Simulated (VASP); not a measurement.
# B2Ru (Pmmn) in VASP: further runs, part 2 of 2

VASP 6.6.1. Earlier steps stand in the parts before.

## 4. Single point, r2SCAN (biaxial strain in the a-b plane: -4.5 %, then relaxed in part)

Input file POSCAR:

```
B2Ru
1.0
    2.7412443770      0.0000000000      0.0000000000
    0.0000000000      4.4314945416      0.0000000000
    0.0000000000      0.0000000000      4.1122729210
B Ru
4 2
Direct
    0.0000000000      0.8063019627      0.3641629778
    0.0000000000      0.1936980373      0.3641629778
    0.5000000000      0.3063019627      0.6358370222
    0.5000000000      0.6936980373      0.6358370222
    0.0000000000      0.0000000000      0.8484969126
    0.5000000000      0.5000000000      0.1515030874
```

Input file INCAR.step1:

```
SYSTEM = B2Ru
  ALGO = Normal
  EDIFF = 1E-4
  ENCUT = 520
  GGA = PE
  ISMEAR = 0
  LASPH = .True.
  LCHARG = .False.
  LREAL = .False.
  LWAVE = .True.
  NBANDS = 29
  NELM = 60
  PREC = Accurate
  SIGMA = 0.1
```

Input file INCAR.step2:

```
SYSTEM = B2Ru
  ALGO = Normal
  EDIFF = 1E-6
  ENCUT = 520
  ISIF = 2
  ISMEAR = 0
  ISTART = 1
  LASPH = .True.
  LCHARG = .True.
  LELF = .True.
  LMIXTAU = .True.
  LREAL = .False.
  LVHAR = .True.
  LWAVE = .False.
  METAGGA = R2SCAN
  NBANDS = 29
  NELM = 60
  PREC = Accurate
  SIGMA = 0.1
```

Input file KPOINTS:

```
k-points
0
Gamma
  12 8 10
  0 0 0
```

Started as:

```console
cat potpaw_PBE.64/B/POTCAR potpaw_PBE.64/Ru_pv/POTCAR > POTCAR
cp INCAR.step1 INCAR
mpirun -np 1 vasp_std > vasp.out
cp INCAR.step2 INCAR
mpirun -np 1 vasp_std > vasp.out
```

Run time: 17 min. Hardware: 1 thread of Oxide Virtual Turin-like, shared host; peak memory 0.32 GiB.

It converged, with:

- Free energy: -81.5727 eV
- Pressure: 24.7 GPa
- Largest force: 0.021 eV/Å
- Band gap on the k mesh: zero (band 20 reaches 12.84 eV, above the bottom of band 21 at 10.99 eV)

Forces in eV/Å, atoms in the order of the input:
```
B    0.000  0.011  0.012
B    0.000 -0.011  0.012
B    0.000  0.011 -0.012
B    0.000 -0.011 -0.012
Ru   0.000  0.000  0.021
Ru   0.000  0.000 -0.021
```

Stress tensor (GPa, compression positive):
```
35.21  0.00  0.00
 0.00 38.03  0.00
 0.00  0.00  0.72
```

Levels at points of the mesh, in eV from the Fermi level:
```csv
k point,band 16,band 17,band 18,band 19,band 20,band 21,band 22,band 23,band 24,band 25
"(0.00, 0.00, 0.00)",-3.78,-3.61,-2.24,-2.00,-1.28,0.36,1.40,3.53,4.77,5.00
"(0.50, 0.00, 0.00)",-5.95,-2.80,-2.80,0.92,0.92,1.62,1.62,2.10,2.10,7.08
"(0.00, 0.50, 0.00)",-3.59,-3.58,-3.58,-2.55,-2.55,2.09,2.09,3.12,3.12,4.85
"(0.50, 0.50, 0.00)",-4.47,-4.13,-4.13,-0.36,-0.36,1.47,1.47,3.69,3.69,5.85
"(0.00, 0.00, 0.50)",-3.25,-3.08,-2.52,-2.04,-1.99,-0.54,0.74,3.15,5.06,5.07
"(0.50, 0.00, 0.50)",-4.95,-3.42,-3.42,-0.53,-0.53,0.01,0.01,1.54,1.54,7.48
"(0.00, 0.50, 0.50)",-4.45,-3.03,-3.03,-1.46,-1.46,0.39,0.39,3.20,3.20,6.00
"(0.50, 0.50, 0.50)",-3.77,-3.49,-3.49,-2.91,-2.91,1.14,1.14,1.31,1.31,6.99
```

Caveat: the cell differs from its parent crystal (biaxial strain in the a-b plane: -4.5 %, then relaxed in part); the PAW data sets were made with another functional, which shifts forces and pressure a little.

## 5. Single point, r2SCAN (biaxial strain in the a-b plane: -4.5 %)

Input file POSCAR:

```
B2Ru
1.0
    2.7412443770      0.0000000000      0.0000000000
    0.0000000000      4.4314945416      0.0000000000
    0.0000000000      0.0000000000      4.1469036155
B Ru
4 2
Direct
    0.0000000000      0.8057650737      0.3634088922
    0.0000000000      0.1942349263      0.3634088922
    0.5000000000      0.3057650737      0.6365911078
    0.5000000000      0.6942349263      0.6365911078
    0.0000000000      0.0000000000      0.8477269043
    0.5000000000      0.5000000000      0.1522730957
```

Input file INCAR.step1:

```
  PREC = Accurate
  ENCUT = 520
  ISMEAR = 0
  SIGMA = 0.1
  LREAL = F
  LASPH = T
  NELM = 80
  NBANDS = 29
  GGA = PE
  ALGO = Normal
  EDIFF = 1E-4
  LWAVE = T
  LCHARG = F
```

Input file INCAR.step2:

```
  PREC = Accurate
  ENCUT = 520
  EDIFF = 1E-6
  ISMEAR = 0
  SIGMA = 0.1
  LREAL = F
  LASPH = T
  NELM = 80
  ALGO = Normal
  ISIF = 2
  LWAVE = F
  LCHARG = T
  METAGGA = R2SCAN
  LMIXTAU = T
  LELF = T
  LVHAR = T
  NBANDS = 29
  ISTART = 1
```

Input file KPOINTS:

```
regular mesh
0
Gamma
  12 8 10
```

Potentials or basis: VASP PAW PBE potentials, release 64 (B, Ru_pv).

Started as:

```console
cat potpaw_PBE.64/B/POTCAR potpaw_PBE.64/Ru_pv/POTCAR > POTCAR
cp INCAR.step1 INCAR
mpirun -np 1 vasp_std > vasp.out
cp INCAR.step2 INCAR
mpirun -np 1 vasp_std > vasp.out
```

OUTCAR:

```text
PREC = Accurate
   ENCUT = 520
   EDIFF = 1E-6
   ISMEAR = 0
   LREAL = F
   LASPH = T
   NELM = 80
   ISIF = 2
   METAGGA = R2SCAN
   ISTART = 1

 ion  position               nearest neighbor table
   1  0.000  0.806  0.363-   2 1.72   4 1.85   4 1.85   6 2.12   6 2.12   5 2.19   5 2.31
   2  0.000  0.194  0.363-   1 1.72   3 1.85   3 1.85   6 2.12   6 2.12   5 2.19   5 2.31
   3  0.500  0.306  0.637-   4 1.72   2 1.85   2 1.85   5 2.12   5 2.12   6 2.19   6 2.31
   4  0.500  0.694  0.637-   3 1.72   1 1.85   1 1.85   5 2.12   5 2.12   6 2.19   6 2.31
   5  0.000  0.000  0.848-   3 2.12   4 2.12   3 2.12   4 2.12   1 2.19   2 2.19   1 2.31   2 2.31
                             6 2.90   6 2.90   6 2.90   6 2.90
[... 981 lines left out ...]
  Total       10.7346006     11.3064217     -1.8635454      0.0000000      0.0000000      0.0000000
  in kB      341.4086814    359.5951677    -59.2691414      0.0000000      0.0000000      0.0000000
  external PRESSURE =     213.9115692 kB  Pullay stress =       0.0000000 kB

 VOLUME and BASIS-vectors are now :
 -----------------------------------------------------------------------------
  energy-cutoff  :      520.00
  volume of cell :       50.38
      direct lattice vectors                 reciprocal lattice vectors
     2.741244377  0.000000000  0.000000000     0.364797830  0.000000000  0.000000000
     0.000000000  4.431494542  0.000000000     0.000000000  0.225657505  0.000000000
     0.000000000  0.000000000  4.146903616     0.000000000  0.000000000  0.241143777

 POSITION                                       TOTAL-FORCE (eV/Angst)
 -----------------------------------------------------------------------------------
      0.00000      3.57074      1.50702         0.000000      0.105989      0.079053
      0.00000      0.86075      1.50702         0.000000     -0.105989      0.079053
      1.37062      1.35500      2.63988         0.000000      0.105989     -0.079053
      1.37062      3.07650      2.63988         0.000000     -0.105989     -0.079053
      0.00000      0.00000      3.51544         0.000000      0.000000     -0.029575
      1.37062      2.21575      0.63146         0.000000      0.000000      0.029575
 -----------------------------------------------------------------------------------
    total drift:                               -0.000000     -0.000000      0.000000

  FREE ENERGIE OF THE ION-ELECTRON SYSTEM (eV)
  ---------------------------------------------------
  free  energy   TOTEN  =       -81.5649177742 eV

  energy  without entropy=      -81.5589927015  energy(sigma->0) =      -81.56195524
```

Wall time 15 min (1 thread of Oxide Virtual Turin-like, shared host); peak memory 0.32 GiB.

Results:

```yaml
Free_energy: -81.5649 eV
Pressure: 21.4 GPa
Largest_force: 0.132 eV/Å
Band_gap_on_the_k_mesh: zero (band 20 reaches 12.66 eV, above the bottom of band 21 at 10.84 eV)
```

Forces on the atoms (eV/Å):
```
B    0.000  0.106  0.079
B    0.000 -0.106  0.079
B    0.000  0.106 -0.079
B    0.000 -0.106 -0.079
Ru   0.000  0.000 -0.030
Ru   0.000  0.000  0.030
```

Stress tensor (GPa, compression positive):
```
34.14  0.00  0.00
 0.00 35.96  0.00
 0.00  0.00 -5.93
```

Caveat: the cell differs from its parent crystal (biaxial strain in the a-b plane: -4.5 %); the PAW data sets were made with another functional, which shifts forces and pressure a little.

## 6. Single point, r2SCAN (biaxial strain in the a-b plane: +4.5 %)

Input file POSCAR:

```
B2Ru
1.0
    2.9995815434      0.0000000000      0.0000000000
    0.0000000000      4.8491222994      0.0000000000
    0.0000000000      0.0000000000      3.9288580505
B Ru
4 2
Direct
    0.0000000000      0.8007055730      0.3623586660
    0.0000000000      0.1992944270      0.3623586660
    0.5000000000      0.3007055730      0.6376413340
    0.5000000000      0.6992944270      0.6376413340
    0.0000000000      0.0000000000      0.8462072962
    0.5000000000      0.5000000000      0.1537927038
```

Input file INCAR.step1:

```
PREC     = Accurate       # precision mode
ENCUT    = 520            # plane-wave cutoff, eV
ISMEAR   = 0              # smearing method
SIGMA    = 0.1            # smearing width, eV
LREAL    = False          # projectors in reciprocal space
LASPH    = True           # aspherical terms in the spheres
NELM     = 60             # most SCF steps
NBANDS   = 29             # bands
GGA      = PE             # functional
ALGO     = Normal         # electronic algorithm
EDIFF    = 1E-4           # SCF threshold, eV
LWAVE    = True           # write WAVECAR
LCHARG   = False          # write CHGCAR
```

Input file INCAR.step2:

```
PREC     = Accurate       # precision mode
ENCUT    = 520            # plane-wave cutoff, eV
EDIFF    = 1E-7           # SCF threshold, eV
ISMEAR   = 0              # smearing method
SIGMA    = 0.1            # smearing width, eV
LREAL    = False          # projectors in reciprocal space
LASPH    = True           # aspherical terms in the spheres
NELM     = 60             # most SCF steps
ALGO     = Normal         # electronic algorithm
ISIF     = 2              # what is computed and relaxed
LWAVE    = False          # write WAVECAR
LCHARG   = True           # write CHGCAR
METAGGA  = R2SCAN         # meta-GGA
LMIXTAU  = True         
LELF     = True           # ELF
LVHAR    = True         
NBANDS   = 29             # bands
ISTART   = 1
```

KPOINTS is that of step 5.

Potentials or basis: VASP PAW PBE potentials, release 64 (B, Ru_pv).

Started as:

```console
cat potpaw_PBE.64/B/POTCAR potpaw_PBE.64/Ru_pv/POTCAR > POTCAR
cp INCAR.step1 INCAR
mpirun -np 1 vasp_std > vasp.out
cp INCAR.step2 INCAR
mpirun -np 1 vasp_std > vasp.out
```

Wall time 16 min (1 thread of Oxide Virtual Turin-like, shared host); peak memory 0.34 GiB.

It converged, with:

- Free energy: -81.7020 eV
- Pressure: -11.9 GPa
- Largest force: 0.171 eV/Å
- Band gap on the k mesh: zero (band 20 reaches 10.27 eV, above the bottom of band 21 at 9.04 eV)

Forces on the atoms (eV/Å):
```
B    0.000 -0.171 -0.014
B    0.000  0.171 -0.014
B    0.000 -0.171  0.014
B    0.000  0.171  0.014
Ru   0.000  0.000  0.138
Ru   0.000  0.000 -0.138
```

Stress tensor (GPa, compression positive):
```
-21.33   0.00   0.00
  0.00 -22.44   0.00
  0.00   0.00   8.16
```

Levels at points of the mesh, in eV from the Fermi level:
```tsv
k point	band 18	band 19	band 20	band 21	band 22	band 23
(0.00, 0.00, 0.00)	-2.25	-1.83	-1.16	-0.22	2.36	3.97
(0.50, 0.00, 0.00)	-1.85	0.29	0.29	1.55	1.55	2.05
(0.00, 0.50, 0.00)	-2.33	-2.22	-2.22	2.42	2.42	2.63
(0.50, 0.50, 0.00)	-3.41	-0.31	-0.31	1.72	1.72	3.66
(0.00, 0.00, 0.50)	-2.46	-2.04	-1.87	-0.60	1.12	2.94
(0.50, 0.00, 0.50)	-2.81	-0.32	-0.32	0.04	0.04	0.87
(0.00, 0.50, 0.50)	-2.57	-1.48	-1.48	0.49	0.49	2.60
(0.50, 0.50, 0.50)	-3.13	-2.31	-2.31	0.67	0.67	1.24
```

Caveat: the cell differs from its parent crystal (biaxial strain in the a-b plane: +4.5 %); the PAW data sets were made with another functional, which shifts forces and pressure a little.

## 7. Single point, r2SCAN (biaxial strain in the a-b plane: +4.5 %, then relaxed in part)

Input file POSCAR:

```
B2Ru
1.0
    2.9995815434      0.0000000000      0.0000000000
    0.0000000000      4.8491222994      0.0000000000
    0.0000000000      0.0000000000      3.9651081792
B Ru
4 2
Direct
    0.0000000000      0.7979988931      0.3626118621
    0.0000000000      0.2020011069      0.3626118621
    0.5000000000      0.2979988931      0.6373881379
    0.5000000000      0.7020011069      0.6373881379
    0.0000000000      0.0000000000      0.8461580332
    0.5000000000      0.5000000000      0.1538419668
```

Input file INCAR.step1:

```
SYSTEM = B2Ru
PREC = Accurate ; ENCUT = 520
ISMEAR = 0 ; SIGMA = 0.1
LREAL = .False. ; LASPH = .True.
NELM = 80 ; NBANDS = 29
GGA = PE ; ALGO = Normal
EDIFF = 1E-4 ; LWAVE = .True.
LCHARG = .False.
```

Input file INCAR.step2:

```
SYSTEM = B2Ru
PREC = Accurate ; ENCUT = 520
EDIFF = 1E-6 ; ISMEAR = 0
SIGMA = 0.1 ; LREAL = .False.
LASPH = .True. ; NELM = 80
ALGO = Normal ; ISIF = 2
LWAVE = .False. ; LCHARG = .True.
METAGGA = R2SCAN ; LMIXTAU = .True.
LELF = .True. ; LVHAR = .True.
NBANDS = 29 ; ISTART = 1
```

Input file KPOINTS:

```
Automatic mesh
0
Gamma
  12 8 10
  0 0 0
```

Started as:

```console
cat potpaw_PBE.64/B/POTCAR potpaw_PBE.64/Ru_pv/POTCAR > POTCAR
cp INCAR.step1 INCAR
mpirun -np 1 vasp_std > vasp.out
cp INCAR.step2 INCAR
mpirun -np 1 vasp_std > vasp.out
```

Wall time 19 min (1 thread of Oxide Virtual Turin-like, shared host); peak memory 0.35 GiB.

Results (log left out):

```yaml
Free_energy: -81.7202 eV
Pressure: -14.9 GPa
Largest_force: 0.014 eV/Å
Band_gap_on_the_k_mesh: zero (band 20 reaches 10.16 eV, above the bottom of band 21 at 9.08 eV)
```

Forces in eV/Å, atoms in the order of the input:
```
B    0.000  0.008  0.006
B    0.000 -0.008  0.006
B    0.000  0.008 -0.006
B    0.000 -0.008 -0.006
Ru   0.000  0.000  0.014
Ru   0.000  0.000 -0.014
```

Stress tensor (GPa, compression positive):
```
-21.32   0.00   0.00
  0.00 -23.67   0.00
  0.00   0.00   0.34
```

Levels at points of the mesh, in eV from the Fermi level:
```
           k point  band 18  band 19  band 20  band 21  band 22  band 23
(0.00, 0.00, 0.00)    -2.20    -1.85    -1.23    -0.18     2.26     3.87
(0.50, 0.00, 0.00)    -1.94     0.26     0.26     1.48     1.48     1.96
(0.00, 0.50, 0.00)    -2.40    -2.25    -2.25     2.39     2.39     2.56
(0.50, 0.50, 0.00)    -3.42    -0.35    -0.35     1.66     1.66     3.57
(0.00, 0.00, 0.50)    -2.54    -2.02    -1.84    -0.48     1.04     2.84
(0.50, 0.00, 0.50)    -2.81    -0.33    -0.33     0.02     0.02     0.80
(0.00, 0.50, 0.50)    -2.56    -1.51    -1.51     0.52     0.52     2.52
(0.50, 0.50, 0.50)    -3.08    -2.43    -2.43     0.63     0.63     1.17
```

Caveat: the cell differs from its parent crystal (biaxial strain in the a-b plane: +4.5 %, then relaxed in part); the PAW data sets were made with another functional, which shifts forces and pressure a little.

## 8. Overview

```tsv
cell	gap on the mesh (eV)	pressure (GPa)	largest force (eV/Å)
a = 2.797, b = 4.550, c = 3.973 Å, 6 atoms	none	21.4	0.02
a = 2.834, b = 4.595, c = 4.006 Å, 6 atoms	none	10.2	0.02
a = 2.741, b = 4.431, c = 4.112 Å, 6 atoms	none	24.7	0.02
a = 2.741, b = 4.431, c = 4.147 Å, 6 atoms	none	21.4	0.13
a = 3.000, b = 4.849, c = 3.929 Å, 6 atoms	none	-11.9	0.17
a = 3.000, b = 4.849, c = 3.965 Å, 6 atoms	none	-14.9	0.01
```

Alike in all rows: task single point; level r2SCAN; potentials or basis VASP PAW PBE potentials, release 64 (B, Ru_pv); no spin polarisation; k mesh 12 × 8 × 10; cutoff (eV) 520; smearing gaussian 0.1 eV.

Caveats: the PAW data sets were made with another functional, which shifts forces and pressure a little.

Total energies depend on the potentials used, so only differences within one code and one set of settings carry meaning.
